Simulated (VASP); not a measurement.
# Mg2InS2 (I4/mmm) in VASP: a series of runs, part 2 of 3

VASP 6.6.1. Earlier steps stand in the parts before.

## 3. Single point, PBE

The input, INCAR:

```
ALGO = Normal ; EDIFF = 1E-7
ENCUT = 520 ; GGA = PE
ISIF = 2 ; ISMEAR = -1
LASPH = True ; LCHARG = True
LELF = True ; LREAL = False
LVHAR = True ; LWAVE = False
NBANDS = 22 ; NELM = 60
PREC = Accurate ; SIGMA = 0.1
```

The input, KPOINTS:

```
k-points
0
Gamma
  9 9 9
```

The input, POSCAR:

```
Mg2InS2
1.0
   -2.1994364969      2.1994364969      6.3916339515
    2.1994364969     -2.1994364969      6.3916339515
    2.1994364969      2.1994364969     -6.3916339515
In S Mg
1 2 2
Direct
    0.0000000000      0.0000000000      0.0000000000
    0.6535932301      0.6535932301      0.0000000000
    0.3464067699      0.3464067699      0.0000000000
    0.2500000000      0.7500000000      0.5000000000
    0.7500000000      0.2500000000      0.5000000000
```

Potentials or basis: VASP PAW PBE potentials, release 64 (In_d, S, Mg).

Started as:

```sh
cat potpaw_PBE.64/In_d/POTCAR potpaw_PBE.64/S/POTCAR potpaw_PBE.64/Mg/POTCAR > POTCAR
mpirun -np 1 vasp_std > vasp.out
```

OUTCAR:

```text
EDIFF = 1E-7
   ENCUT = 520
   GGA = PE
   ISIF = 2
   ISMEAR = -1
   LASPH = True
   LREAL = False
   NELM = 60
   PREC = Accurate

 ion  position               nearest neighbor table
   1  0.000  0.000  0.000-
   2  0.654  0.654  0.000-   4 2.52   5 2.52   4 2.52   5 2.52
   3  0.346  0.346  0.000-   4 2.52   5 2.52   4 2.52   5 2.52
   4  0.250  0.750  0.500-   2 2.52   3 2.52   3 2.52   2 2.52   5 3.11   5 3.11   5 3.11   5 3.11

   5  0.750  0.250  0.500-   2 2.52   3 2.52   3 2.52   2 2.52   4 3.11   4 3.11   4 3.11   4 3.11

  LATTYP: Found a body centered tetragonal cell.
 ALAT       =     4.3988729938
 C/A-ratio  =     2.9060325045

  Lattice vectors:

 A1 = (  -2.1994364969,   2.1994364969,   6.3916339515)
 A2 = (   2.1994364969,  -2.1994364969,   6.3916339515)
 A3 = (   2.1994364969,   2.1994364969,  -6.3916339515)

Analysis of symmetry for initial positions (statically):
=====================================================================
 Subroutine PRICEL returns:
 Original cell was already a primitive cell.

 Routine SETGRP: Setting up the symmetry group for a
 body centered tetragonal supercell.

 Subroutine GETGRP returns: Found 16 space group operations
 (whereof 16 operations were pure point group operations)
 out of a pool of 16 trial point group operations.

The static configuration has the point symmetry D_4h.

Analysis of symmetry for dynamics (positions and initial velocities):
=====================================================================
 Subroutine PRICEL returns:
 Original cell was already a primitive cell.

 Routine SETGRP: Setting up the symmetry group for a
 body centered tetragonal supercell.

 Subroutine GETGRP returns: Found 16 space group operations
 (whereof 16 operations were pure point group operations)
 out of a pool of 16 trial point group operations.

The dynamic configuration has the point symmetry D_4h.

 Subroutine INISYM returns: Found 16 space group operations
 (whereof 16 operations are pure point group operations),
 and found     1 'primitive' translations

----------------------------------------------------------------------------------------

                                     Primitive cell

  volume of cell :     123.6787

  direct lattice vectors                    reciprocal lattice vectors
    -2.199436497  2.199436497  6.391633952     0.000000000  0.227330955  0.078227258
     2.199436497 -2.199436497  6.391633952     0.227330955  0.000000000  0.078227258
     2.199436497  2.199436497 -6.391633952     0.227330955  0.227330955  0.000000000

  length of vectors
     7.108306857  7.108306857  7.108306857     0.240413950  0.240413950  0.321494520

  position of ions in fractional coordinates (direct lattice)
     0.000000000  0.000000000  0.000000000
     0.653593230  0.653593230  0.000000000
     0.346406770  0.346406770  0.000000000
     0.250000000  0.750000000  0.500000000
     0.750000000  0.250000000  0.500000000

  ion indices of the primitive-cell ions
   primitive index   ion index
                 1           1
                 2           2
                 3           3
                 4           4
[... 24 lines left out ...]
 ===========================================

 Found     75 irreducible k-points:

 Following reciprocal coordinates:
            Coordinates               Weight
  0.000000  0.000000  0.000000      1.000000
  0.111111  0.000000  0.000000      8.000000
  0.222222  0.000000 -0.000000      8.000000
  0.333333  0.000000  0.000000      8.000000
  0.444444  0.000000 -0.000000      8.000000
  0.111111  0.111111  0.000000      8.000000
[... 16 lines left out ...]
 -0.333333  0.333333  0.000000      4.000000
  0.444444  0.444444 -0.000000      8.000000
 [... further k-points ...]
   k-points           NKPTS =     75   k-points in BZ     NKDIM =     75   number of bands    NBANDS=     22
   number of dos      NEDOS =    301   number of ions     NIONS =      5
   total plane-waves  NPLWV = 157464
   dimension x,y,z NGX =    54 NGY =   54 NGZ =   54
   dimension x,y,z NGXF=   108 NGYF=  108 NGZF=  108
   ions per type =               1   2   2
   NGX,Y,Z   is equivalent  to a cutoff of  12.63, 12.63, 12.63 a.u.
   NGXF,Y,Z  is equivalent  to a cutoff of  25.26, 25.26, 25.26 a.u.
 SYSTEM =  unknown system
   PREC   = accura    normal or accurate (medium, high low for compatibility)
   ISTART =      0    job   : 0-new  1-cont  2-samecut
   ICHARG =      2    charge: 1-file 2-atom 10-const
   ISPIN  =      1    spin polarized calculation?
   LNONCOLLINEAR =      F non collinear calculations
   LSORBIT =      F    spin-orbit coupling
   LASPH  =      T    aspherical Exc in radial PAW
   ENCUT  =  520.0 eV  38.22 Ry    6.18 a.u.  13.22 13.22 13.22*2*pi/ulx,y,z
   NELM   =     60;   NELMIN=  2; NELMDL= -5     # of ELM steps
   EDIFF  = 0.1E-06   stopping-criterion for ELM
   LREAL  =      F    real-space projection
   EDIFFG = 0.1E-05   stopping-criterion for IOM
   NSW    =      0    number of steps for IOM
   IBRION =     -1    ionic relax: 0-MD 1-quasi-New 2-CG
   NFREE  =      0    steps in history (QN), initial steepest desc. (CG)
   ISIF   =      2    stress and relaxation
   ISYM   =      2    0-nonsym 1-usesym 2-fastsym
   POTIM  = 0.5000    time-step for ionic-motion
   TEBEG  =    0.0;   TEEND  =   0.0 temperature during run
   PSTRESS=    0.0 pullay stress
   NELECT =      29.0000    total number of electrons
   NUPDOWN=      -1.0000    fix difference up-down
   EMIN   =  10.00;   EMAX   =-10.00  energy-range for DOS
   EFERMI =   0.00;   METHOD = LEGACY
   ISMEAR =    -1;   SIGMA  =   0.10  broadening in eV -4-tet -1-fermi 0-gaus
   EFERMI_NEDOS =   21; number of points for ismear=-14 and -15
   IALGO  =     38    algorithm
   IMIX   =      4    mixing-type and parameters
     AMIX     =   0.40;   BMIX     =  1.00
     AMIX_MAG =   1.60;   BMIX_MAG =  1.00
  volume/ion in A,a.u.               =      24.74       166.92
  Fermi-wavevector in a.u.,A,eV,Ry     =   1.009507  1.907691 13.865751  1.019104
  Thomas-Fermi vector in A             =   2.142439
   LORBIT       =      0    0 simple, 1 ext, 2 COOP (PROOUT), +10 PAW based schemes
   GGA     = PE    functional components
   LHFCALC =     F    Hartree Fock is set to
   AEXX    =    0.0000 exact exchange contribution
   IVDW    =     0    specifies the selected vdW correction
   LEPSILON=     F    determine dielectric tensor
   LRPA    =     F    only Hartree local field effects (RPA)
 non-spin polarized calculation
  energy-cutoff  :      520.00
  volume of cell :      123.68
 maximum number of plane-waves:      3359
 NGX is ok and might be reduce to    54
   NGX = 27   NGY = 27   NGZ = 27

 number of electron      29.0000003 magnetization

 Free energy of the ion-electron system (eV)
  ---------------------------------------------------
  ext. energy  EPLUGINS =         0.00000000
  ---------------------------------------------------
  free energy    TOTEN  =       -17.50353411 eV

  energy without entropy =      -17.41108023  energy(sigma->0) =      -17.45730717

 E-fermi :   4.7459     XC(G=0):  -8.7106

 val. band max:        4.7457766823   @ k =  -0.4444   0.4444   0.1111
 cond. band min:       4.7595990640   @ k =  -0.3333  -0.4444   0.2222
 fundamental gap:      0.0138223816
 Fermi energy:         4.7459280523

 k-point     1 :       0.0000    0.0000    0.0000
  band No.  band energies     occupation
      1     -10.6417      2.00000
      2     -10.6081      2.00000
      3     -10.5684      2.00000
      4     -10.5684      2.00000
      5     -10.5618      2.00000
      6      -9.6074      2.00000
[... 589 lines left out ...]
     21      10.0257      0.00000
     22      10.3440      0.00000

 [... further k-points ...]

------------------------ aborting loop because EDIFF is reached ----------------------------------------

  FORCE on cell =-STRESS in cart. coord.  units (eV):
  Direction    XX          YY          ZZ          XY          YZ          ZX
  --------------------------------------------------------------------------------------
  -------------------------------------------------------------------------------------
  Total       -0.0840764     -0.0840764     -0.0843022      0.0000000     -0.0000000      0.0000000
  in kB       -1.0891553     -1.0891553     -1.0920803      0.0000000     -0.0000000      0.0000000
  external PRESSURE =      -1.0901303 kB  Pullay stress =       0.0000000 kB

 VOLUME and BASIS-vectors are now :
 -----------------------------------------------------------------------------
  energy-cutoff  :      520.00
  volume of cell :      123.68
      direct lattice vectors                 reciprocal lattice vectors
    -2.199436497  2.199436497  6.391633952     0.000000000  0.227330955  0.078227258
     2.199436497 -2.199436497  6.391633952     0.227330955  0.000000000  0.078227258
     2.199436497  2.199436497 -6.391633952     0.227330955  0.227330955  0.000000000

 POSITION                                       TOTAL-FORCE (eV/Angst)
 -----------------------------------------------------------------------------------
      0.00000      0.00000      0.00000         0.000000      0.000000     -0.000000
      0.00000      0.00000      8.35506         0.000000      0.000000      0.037276
      0.00000      0.00000      4.42821        -0.000000     -0.000000     -0.037276
      2.19944      0.00000      3.19582         0.000000      0.000000     -0.000000
      0.00000      2.19944      3.19582         0.000000      0.000000     -0.000000
 -----------------------------------------------------------------------------------
    total drift:                               -0.000000      0.000000      0.000000

  FREE ENERGIE OF THE ION-ELECTRON SYSTEM (eV)
  ---------------------------------------------------
  free  energy   TOTEN  =       -17.5035341081 eV

  energy  without entropy=      -17.4110802279  energy(sigma->0) =      -17.45730717
```

OSZICAR:

```text
N       E                     dE             d eps       ncg     rms          rms(c)
DAV:   1     0.201315061142E+03    0.20132E+03   -0.11760E+04  3300   0.120E+03
DAV:   2     0.673386710990E+01   -0.19458E+03   -0.18284E+03  3506   0.293E+02
DAV:   3    -0.174847039971E+02   -0.24219E+02   -0.23658E+02  4334   0.101E+02
DAV:   4    -0.185594297577E+02   -0.10747E+01   -0.10704E+01  3990   0.231E+01
DAV:   5    -0.186060389804E+02   -0.46609E-01   -0.46591E-01  4946   0.480E+00    0.942E+00
DAV:   6    -0.175608559849E+02    0.10452E+01   -0.20202E+00  4392   0.805E+00    0.692E+00
DAV:   7    -0.175092598571E+02    0.51596E-01   -0.76150E-01  4346   0.408E+00    0.234E+00
DAV:   8    -0.175032882062E+02    0.59717E-02   -0.61495E-02  3866   0.136E+00    0.104E+00
DAV:   9    -0.175034570226E+02   -0.16882E-03   -0.88059E-03  4050   0.678E-01    0.498E-01
DAV:  10    -0.175034610685E+02   -0.40459E-05   -0.78225E-04  4952   0.172E-01    0.235E-01
DAV:  11    -0.175035238739E+02   -0.62805E-04   -0.10496E-04  4066   0.664E-02    0.749E-02
DAV:  12    -0.175035329318E+02   -0.90579E-05   -0.85296E-05  3840   0.660E-02    0.373E-02
DAV:  13    -0.175035336679E+02   -0.73605E-06   -0.58339E-06  4162   0.133E-02    0.220E-02
DAV:  14    -0.175035339297E+02   -0.26185E-06   -0.11097E-06  3870   0.662E-03    0.111E-02
DAV:  15    -0.175035340389E+02   -0.10923E-06   -0.23335E-07  3450   0.312E-03    0.250E-03
DAV:  16    -0.175035341081E+02   -0.69200E-07   -0.53267E-08  2550   0.146E-03
   1 F= -.17503534E+02 E0= -.17457307E+02  d E =-.924539E-01
```

Wall time 9.6 min (1 thread of Intel Xeon Platinum 8259CL at 2.50GHz (Skylake/Cascade Lake), shared host); peak memory 0.52 GiB.

Results:

| Property | Result |
| --- | --- |
| Free energy | -17.5035 eV |
| Pressure | -0.1 GPa |
| Largest force | 0.037 eV/Å |
| Band gap on the k mesh | zero (an odd number of electrons rules out a gap without spin polarisation) |

Forces on the atoms (eV/Å):
```
In   0.000  0.000  0.000
S    0.000  0.000  0.037
S    0.000  0.000 -0.037
Mg   0.000  0.000  0.000
Mg   0.000  0.000  0.000
```

Levels at points of the mesh, in eV from the Fermi level:
```csv
k point,band 13,band 14,band 15,band 16,band 17,band 18
"(0.00, 0.00, 0.00)",-3.78,-3.78,-0.15,1.33,2.24,2.57
```

Caveat: spin-orbit coupling is left out, which moves the levels of the heavy elements.

[end of part 2 of 3]
